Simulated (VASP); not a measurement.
# BiClO: input slips in a phonon run and what they do, part 2 of 2

Some phonon runs on BiClO get a fault in the input on purpose. Which of them show, and how? The starting structure is a measured crystal structure from the Crystallography Open Database.

VASP 6.6.1.

Results so far: reference A2u (2) 476.1 cm⁻¹.

## 3. Modes with a loose electronic threshold

Level of this step: LDA; plane waves and PAW (Bi_d, Cl, O) (VASP).

A slip made on purpose: a loose electronic threshold. Against step 2 the input has EDIFF = 1E-04 (also changed: NELM).

INCAR reads:

```
SYSTEM = BiClO
PREC = Accurate
ENCUT = 520
EDIFF = 1E-04
NELM = 60
ISMEAR = 0
SIGMA = 0.03
LREAL = .FALSE.
ALGO = Normal
GGA = CA
NBANDS = 34
LORBIT = 11
LWAVE = .FALSE.
LCHARG = .FALSE.
KPAR = 8
IBRION = 6
NFREE = 2
POTIM = 0.015
NSW = 1
ISIF = 2
```

POSCAR reads:

```
BiClO
1.0
    3.8539538513      0.0000000000      0.0000000000
    0.0000000000      3.8539538513      0.0000000000
    0.0000000000      0.0000000000      7.1589918811
Bi Cl O
2 2 2
Direct
    0.0000000000      0.5000000000      0.6753774454
    0.5000000000      0.0000000000      0.3246225546
    0.5000000000      0.0000000000      0.8556263288
    0.0000000000      0.5000000000      0.1443736712
    0.5000000000      0.5000000000      0.5000000000
    0.0000000000      0.0000000000      0.5000000000
```

KPOINTS reads:

```
Automatic mesh
0
Gamma
6 6 4
0 0 0
```

The projector-augmented-wave data sets are Bi_d, Cl and O (LDA family, release 64).

On the command line:

```bash
$ mpirun -np 8 vasp_std
```

The program printed:

```text
[banner, memory and clock lines left out]
running    8 mpi-ranks, on    1 nodes
[...]
[... a notice as in an earlier step ...]

 LDA part: xc-table for (Slater(with rela. corr.)+CA(PZ))
 , standard interpolation
 POSCAR, INCAR and KPOINTS ok, starting setup
[...]
entering main loop
       N       E                     dE             d eps       ncg     rms          rms(c)
[... 10 cycles as in an earlier step ...]
DAV:  11    -0.330536093846E+02   -0.13387E-04   -0.93791E-04  2478   0.218E-01
   1 F= -.33053609E+02 E0= -.33053609E+02  d E =-.122445E-17
[... from here on, the cycles between the ionic steps are left out ...]
   2 F= -.33053180E+02 E0= -.33053180E+02  d E =-.127907E-17
   3 F= -.33053161E+02 E0= -.33053161E+02  d E =-.797748E-18
   4 F= -.33051955E+02 E0= -.33051955E+02  d E =-.849303E-16
   5 F= -.33051964E+02 E0= -.33051964E+02  d E =-.519100E-20
   6 F= -.33053339E+02 E0= -.33053339E+02  d E =-.927185E-18
   7 F= -.33053398E+02 E0= -.33053398E+02  d E =-.900116E-18
   8 F= -.33053275E+02 E0= -.33053275E+02  d E =-.296925E-16
   9 F= -.33053212E+02 E0= -.33053212E+02  d E =-.181139E-19
  10 F= -.33052743E+02 E0= -.33052743E+02  d E =-.940923E-18
  11 F= -.33052655E+02 E0= -.33052655E+02  d E =-.103170E-17
  12 F= -.33052384E+02 E0= -.33052384E+02  d E =-.399343E-15
  13 F= -.33052370E+02 E0= -.33052370E+02  d E =-.646188E-20
 Finite differences progress:
  Degree of freedom:   6/  6
  Displacement:        2/  2
  Total:              12/ 12
```

Elapsed: 2.2 min, on 8 MPI ranks of Intel Xeon Platinum 8488C (Sapphire Rapids), shared host; peak memory 3.6 GiB; 18 min of CPU time.

From OUTCAR (step 3):

```text
  Total       -0.0326644      0.0697867      0.0220855      0.0000000      0.0000000      0.0000000
  in kB       -0.4921754      1.0515222      0.3327762      0.0000000      0.0000000      0.0000000
  external PRESSURE =       0.2973743 kB  Pullay stress =       0.0000000 kB

 POSITION                                       TOTAL-FORCE (eV/Angst)
 -----------------------------------------------------------------------------------
      0.00000      1.92698      4.83502         0.000000      0.000000     -0.079974
      1.92698      0.00000      2.32397         0.000000      0.000000     -0.077984
      1.92698      0.00000      6.12542         0.000000      0.000000     -0.026267
      0.00000      1.92698      1.03357         0.000000      0.000000     -0.025044
      1.92698      1.92698      3.56450         0.000000      0.000000      0.191764
      0.00000      0.00000      3.57950         0.000000      0.000000      0.017505
 -----------------------------------------------------------------------------------
    total drift:                               -0.006087      0.000000      0.036674

  FREE ENERGIE OF THE ION-ELECTRON SYSTEM (eV)
  ---------------------------------------------------
  free  energy   TOTEN  =       -33.0523701514 eV

  energy  without entropy=      -33.0523701514  energy(sigma->0) =      -33.05237015

[... 2 parts as in an earlier step ...]

[... 1 further part left out ...]
[key lines of the parts left out:]
E-fermi :   5.2871
```

The last energy, forces and stress in OUTCAR belong to the last displaced cell, not to that of POSCAR.

With a loose electronic threshold the modes are at the top A2u (2) 496.0, Eg (3) 467.2 cm⁻¹, at the bottom Eu (1) 113.5, Eg (1) 89.5 cm⁻¹, with 6 more of the listed ones between; the largest shift is +30.6 cm⁻¹, in B1g, from the reference.

## 4. Modes with one-sided displacements

A slip made on purpose: one-sided displacements. Against step 2 the input has NFREE = 1 (also changed: NELM).

Edit INCAR of step 3 so:

```diff
@@ -3,3 +3,3 @@
 ENCUT = 520
-EDIFF = 1E-04
+EDIFF = 1E-08
 NELM = 60
@@ -16,3 +16,3 @@
 IBRION = 6
-NFREE = 2
+NFREE = 1
 POTIM = 0.015
```

POSCAR is that of step 3.

KPOINTS is that of step 3.

On the command line:

```bash
$ mpirun -np 8 vasp_std
```

The program printed:

```text
[... set-up lines as in an earlier step ...]
 entering main loop
       N       E                     dE             d eps       ncg     rms          rms(c)
[... 17 cycles as in an earlier step ...]
   1 F= -.33053618E+02 E0= -.33053618E+02  d E =-.931338E-18
[...]
2 F= -.33053170E+02 E0= -.33053170E+02  d E =-.936837E-18
[...]
3 F= -.33051950E+02 E0= -.33051950E+02  d E =-.911695E-16
[...]
4 F= -.33053337E+02 E0= -.33053337E+02  d E =-.939038E-18
[...]
5 F= -.33053194E+02 E0= -.33053194E+02  d E =-.358364E-16
[...]
6 F= -.33052662E+02 E0= -.33052662E+02  d E =-.108513E-17
[...]
7 F= -.33052380E+02 E0= -.33052380E+02  d E =-.453239E-15
 Finite differences progress:
  Degree of freedom:   6/  6
  Displacement:        1/  1
  Total:               6/  6
```

Wall time 2.5 min (8 MPI ranks); peak memory 3.2 GiB; 20 min of CPU time.

Parts of OUTCAR (step 4):

```text
  Total        0.0937442     -0.0757411      0.0019221      0.0000000      0.0000000      0.0000000
  in kB        1.4125060     -1.1412402      0.0289609      0.0000000      0.0000000      0.0000000
  external PRESSURE =       0.1000756 kB  Pullay stress =       0.0000000 kB

 POSITION                                       TOTAL-FORCE (eV/Angst)
 -----------------------------------------------------------------------------------
      0.00000      1.92698      4.83502         0.000000      0.000000      0.070852
      1.92698      0.00000      2.32397         0.000000      0.000000      0.071322
      1.92698      0.00000      6.12542         0.000000      0.000000      0.022263
      0.00000      1.92698      1.03357         0.000000      0.000000      0.022470
      1.92698      1.92698      3.59450         0.000000      0.000000     -0.165173
      0.00000      0.00000      3.57950         0.000000      0.000000     -0.021735
 -----------------------------------------------------------------------------------
    total drift:                               -0.000017      0.000000      0.000346

  FREE ENERGIE OF THE ION-ELECTRON SYSTEM (eV)
  ---------------------------------------------------
  free  energy   TOTEN  =       -33.0523797054 eV

  energy  without entropy=      -33.0523797054  energy(sigma->0) =      -33.05237971

[... 2 parts as in an earlier step ...]

[... 1 further part left out ...]
[key lines of the parts left out:]
E-fermi :   5.2582
```

With one-sided displacements the modes are at the top A2u (2) 476.1, Eg (3) 452.7 cm⁻¹, at the bottom Eu (1) 102.7, Eg (1) 76.3 cm⁻¹, with 6 more of the listed ones between; the largest shift is +0.3 cm⁻¹, in A1g (2), from the reference.

## 5. Modes with low precision and real-space projectors

A slip made on purpose: low precision and real-space projectors. Against step 2 the input has PREC = Low and LREAL = Auto (also changed: NELM).

INCAR reads:

```
SYSTEM = BiClO
PREC = Low
ENCUT = 520
EDIFF = 1E-08
NELM = 60
ISMEAR = 0
SIGMA = 0.03
LREAL = Auto
ALGO = Normal
GGA = CA
NBANDS = 34
LORBIT = 11
LWAVE = .FALSE.
LCHARG = .FALSE.
KPAR = 8
IBRION = 6
NFREE = 2
POTIM = 0.015
NSW = 1
ISIF = 2
```

POSCAR is that of step 4.

KPOINTS is that of step 4.

On the command line:

```bash
$ mpirun -np 8 vasp_std
```

The program printed:

```text
[banner, memory and clock lines left out]
running    8 mpi-ranks, on    1 nodes
[...]
[... a notice as in an earlier step ...]

|                                                                             |
|               ----> ADVICE to this user running VASP <----                  |
|                                                                             |
|     You have a (more or less) 'small supercell' and for smaller cells       |
|     it is recommended to use the reciprocal-space projection scheme!        |
|     The real-space optimization is not efficient for small cells and it     |
|     is also less accurate ...                                               |
|     Therefore, set LREAL=.FALSE. in the INCAR file.                         |
|                                                                             |

 LDA part: xc-table for (Slater(with rela. corr.)+CA(PZ))
 , standard interpolation
 POSCAR, INCAR and KPOINTS ok, starting setup
[...]
entering main loop
[...]
DAV:   4    -0.373340188068E+02   -0.50393E+01   -0.49936E+01  2334   0.487E+01
[...]
DAV:  15    -0.332011871012E+02   -0.19027E-07   -0.21023E-07  2592   0.390E-03    0.113E-03
DAV:  16    -0.332011870816E+02    0.19533E-07   -0.59641E-08  1964   0.228E-03    0.327E-04
DAV:  17    -0.332011870822E+02   -0.57935E-09   -0.18445E-08  1240   0.952E-04
   1 F= -.33201187E+02 E0= -.33201187E+02  d E =-.751159E-18
[... from here on, the cycles between the ionic steps are left out ...]
   2 F= -.33199976E+02 E0= -.33199976E+02  d E =-.740374E-18
   3 F= -.33199976E+02 E0= -.33199976E+02  d E =-.738533E-18
   4 F= -.33196113E+02 E0= -.33196113E+02  d E =-.687329E-16
   5 F= -.33198212E+02 E0= -.33198212E+02  d E =-.615394E-20
   6 F= -.33204426E+02 E0= -.33204426E+02  d E =-.748505E-18
   7 F= -.33204426E+02 E0= -.33204426E+02  d E =-.746830E-18
   8 F= -.33201983E+02 E0= -.33201983E+02  d E =-.293577E-16
   9 F= -.33208553E+02 E0= -.33208553E+02  d E =-.142541E-19
  10 F= -.33199385E+02 E0= -.33199385E+02  d E =-.878669E-18
  11 F= -.33199385E+02 E0= -.33199385E+02  d E =-.878513E-18
  12 F= -.33199133E+02 E0= -.33199133E+02  d E =-.366507E-15
  13 F= -.33199133E+02 E0= -.33199133E+02  d E =-.518016E-20
 Finite differences progress:
  Degree of freedom:   6/  6
  Displacement:        2/  2
  Total:              12/ 12
```

Wall time 2.1 min (8 MPI ranks); peak memory 2.6 GiB; 17 min of CPU time.

From OUTCAR (step 5):

```text
  Total       -0.4926401     -0.3328179      0.2081704      0.0000000      0.0000000      0.0000000
  in kB       -7.4229321     -5.0147849      3.1366407      0.0000000      0.0000000      0.0000000
  external PRESSURE =      -3.1003588 kB  Pullay stress =       0.0000000 kB

 POSITION                                       TOTAL-FORCE (eV/Angst)
 -----------------------------------------------------------------------------------
      0.00000      1.92698      4.83502         0.000000      0.000000     -0.201308
      1.92698      0.00000      2.32397         0.000000      0.000000      0.041629
      1.92698      0.00000      6.12542         0.000000      0.000000     -0.229199
      0.00000      1.92698      1.03357         0.000000      0.000000      0.166242
      1.92698      1.92698      3.56450         0.000000      0.000000      0.210046
      0.00000      0.00000      3.57950         0.000000      0.000000      0.012590
 -----------------------------------------------------------------------------------
    total drift:                               -0.000000      0.000000      0.054428

  FREE ENERGIE OF THE ION-ELECTRON SYSTEM (eV)
  ---------------------------------------------------
  free  energy   TOTEN  =       -33.1991325435 eV

  energy  without entropy=      -33.1991325435  energy(sigma->0) =      -33.19913254

[... 2 parts as in an earlier step ...]

[... 1 further part left out ...]
[key lines of the parts left out:]
E-fermi :   5.2895
```

Three frequencies should lie near zero, those of the translations, and here fewer than three do (the smallest in size are 72.3, 72.3 and 97.5 cm⁻¹), so no mode of this run is used. As printed, the frequencies run from -431.5 to 726.5 cm⁻¹, imaginary ones as negative numbers.

## 6. Modes with a k mesh far too coarse

A slip made on purpose: a k mesh far too coarse. Against step 2 the input has a 1×1×1 mesh (also changed: NELM and KPAR).

INCAR reads:

```
SYSTEM = BiClO
PREC = Accurate
ENCUT = 520
EDIFF = 1E-08
NELM = 60
ISMEAR = 0
SIGMA = 0.03
LREAL = .FALSE.
ALGO = Normal
GGA = CA
NBANDS = 34
LORBIT = 11
LWAVE = .FALSE.
LCHARG = .FALSE.
IBRION = 6
NFREE = 2
POTIM = 0.015
NSW = 1
ISIF = 2
```

POSCAR is that of step 5.

KPOINTS reads:

```
Automatic mesh
0
Gamma
1 1 1
0 0 0
```

On the command line:

```bash
$ mpirun -np 8 vasp_std
```

The program printed:

```text
[banner, memory and clock lines left out]
running    8 mpi-ranks, on    1 nodes
[...]
[... a notice as in an earlier step ...]

 LDA part: xc-table for (Slater(with rela. corr.)+CA(PZ))
 , standard interpolation
|                                                                             |
|           W    W    AA    RRRRR   N    N  II  N    N   GGGG   !!!           |
|           W    W   A  A   R    R  NN   N  II  NN   N  G    G  !!!           |
|           W    W  A    A  R    R  N N  N  II  N N  N  G       !!!           |
|           W WW W  AAAAAA  RRRRR   N  N N  II  N  N N  G  GGG   !            |
|           WW  WW  A    A  R   R   N   NN  II  N   NN  G    G                |
|           W    W  A    A  R    R  N    N  II  N    N   GGGG   !!!           |
|                                                                             |
|     The number of bands has been changed from the values supplied in        |
|     The orbitals not found in the WAVECAR file will be initialized with     |
[...]
DAV:   4    -0.336592955938E+02   -0.54004E+01   -0.53733E+01    96   0.448E+01
[...]
DAV:  14    -0.275661505220E+02   -0.17359E-07   -0.34968E-06    96   0.102E-02    0.201E-03
DAV:  15    -0.275661505459E+02   -0.23916E-07   -0.37296E-07    96   0.333E-03    0.854E-04
DAV:  16    -0.275661505461E+02   -0.14097E-09   -0.60622E-08    96   0.122E-03
   1 F= -.27566151E+02 E0= -.27566151E+02  d E =-.112363E-13
[... from here on, the cycles between the ionic steps are left out ...]
   2 F= -.27565695E+02 E0= -.27565695E+02  d E =-.118040E-13
   3 F= -.27565695E+02 E0= -.27565695E+02  d E =-.117672E-13
   4 F= -.27561858E+02 E0= -.27561858E+02  d E =-.139250E-11
   5 F= -.27568950E+02 E0= -.27568950E+02  d E =-.119694E-15
   6 F= -.27565694E+02 E0= -.27565694E+02  d E =-.101810E-13
   7 F= -.27565694E+02 E0= -.27565694E+02  d E =-.102136E-13
   8 F= -.27544203E+02 E0= -.27544203E+02  d E =-.342893E-14
   9 F= -.27588011E+02 E0= -.27588011E+02  d E =-.488130E-13
  10 F= -.27565369E+02 E0= -.27565369E+02  d E =-.104912E-13
  11 F= -.27565369E+02 E0= -.27565369E+02  d E =-.104773E-13
  12 F= -.27566163E+02 E0= -.27566163E+02  d E =-.782242E-14
  13 F= -.27566163E+02 E0= -.27566163E+02  d E =-.782560E-14
 Finite differences progress:
  Degree of freedom:   6/  6
  Displacement:        2/  2
  Total:              12/ 12
```

Wall time 15 s (8 MPI ranks); peak memory 0.99 GiB.

From OUTCAR (step 6):

```text
  Total       15.9215324     16.2832579    -14.7944116      0.0000000      0.0000000      0.0000000
  in kB      239.9001715    245.3505259   -222.9171028      0.0000000      0.0000000      0.0000000
  external PRESSURE =      87.4445315 kB  Pullay stress =       0.0000000 kB

 POSITION                                       TOTAL-FORCE (eV/Angst)
 -----------------------------------------------------------------------------------
      0.00000      1.92698      4.83502         0.000000      0.000000     -0.258735
      1.92698      0.00000      2.32397         0.000000      0.000000      0.213723
      1.92698      0.00000      6.12542         0.000000      0.000000     -1.469208
      0.00000      1.92698      1.03357         0.000000      0.000000      1.450423
      1.92698      1.92698      3.56450         0.000000      0.000000     -0.001678
      0.00000      0.00000      3.57950         0.000000      0.000000      0.065475
 -----------------------------------------------------------------------------------
    total drift:                               -0.000000      0.000000     -0.000354

  FREE ENERGIE OF THE ION-ELECTRON SYSTEM (eV)
  ---------------------------------------------------
  free  energy   TOTEN  =       -27.5661629707 eV

  energy  without entropy=      -27.5661629707  energy(sigma->0) =      -27.56616297

[... 1 part as in an earlier step ...]

[... 2 further parts left out ...]
[key lines of the parts left out:]
E-fermi :   5.0850
```

With a k mesh far too coarse the modes are at the top Eg (3) 377.7, Eu (2) 341.0 cm⁻¹, at the bottom A2u (1) -56.9, B1g -275.7 cm⁻¹, with 6 more of the listed ones between; B1g, real with the reference, turns imaginary. Imaginary, given as negative numbers: B1g and A2u (1).

## 7. The runs compared

```tsv
run	ended	A2u (2)	Eg (3)	B1g	Eu (2)	A1g (1)	A2u (1)	Eu (1)	Eg (1)	imaginary modes, each partner counted	core minutes
reference	converged	476.1	452.7	403.0	304.5	151.2	134.3	102.8	76.3	0	39.5
a loose electronic threshold	converged	496.0	467.2	433.6	318.8	155.7	138.1	113.5	89.5	0	18.0
one-sided displacements	converged	476.1	452.7	403.1	304.4	150.9	134.1	102.7	76.3	0	20.3
low precision and real-space projectors	finished, not usable	-	-	-	-	-	-	-	-	-	16.9
a k mesh far too coarse	converged	279.2	377.7	-275.7	341.0	52.3	-56.9	121.9	74.1	2	1.97
```

Modes are in cm⁻¹, degenerate ones as one, matched between runs by symmetry and order. A number in brackets counts the listed modes of one symmetry from the lowest. The symmetry labels come from an automatic analysis and can be wrong where levels nearly coincide. Between the highest four and the lowest four, 2 more are left out. Core minutes are wall time times ranks of the run shown, on a shared host.

## 8. Summary of results

```
A2u (2), reference                               : 476.1 cm⁻¹
Eg (1), reference                                : 76.3 cm⁻¹
A2u (2), a loose electronic threshold            : 496.0 cm⁻¹
Eg (1), a loose electronic threshold             : 89.5 cm⁻¹
A2u (2), one-sided displacements                 : 476.1 cm⁻¹
Eg (1), one-sided displacements                  : 76.3 cm⁻¹
A2u (2), a k mesh far too coarse                 : 279.2 cm⁻¹
Eg (1), a k mesh far too coarse                  : 74.1 cm⁻¹
run with low precision and real-space projectors : finished, not usable
```

What this shows: Finished, but so rough that the translations don't all come out near zero: low precision and real-space projectors. Finished, but with signs in the output that stand out against the reference: a loose electronic threshold, with modes off by up to +31 cm⁻¹, in B1g (signs: a pressure of 0.2 GPa on the undisplaced cell and a translation at -6 cm⁻¹ instead of zero); a k mesh far too coarse, with B1g turned imaginary, like 1 more of the compared levels (signs: a pressure of 8.7 GPa on the undisplaced cell, forces of up to 1.46 eV/Å on the undisplaced atoms and imaginary modes). Little came of one-sided displacements in this material. The frequencies are harmonic, and the splitting of polar modes by their long-range field is left out. Further runs on this material are not shown.

[Lines on the potential files, build, host, timing and source positions are cut from VASP's logs without a mark.]

[Logs are printed without paths, hosts, clocks, repeated set-up lines and the standing remarks that a program may print on its own settings, such as how far it seeks lower states.]

[Hosts, paths, dates, database ids (printed as entryN), source tags and the programs' standing remarks are cut or masked in the printed files.]
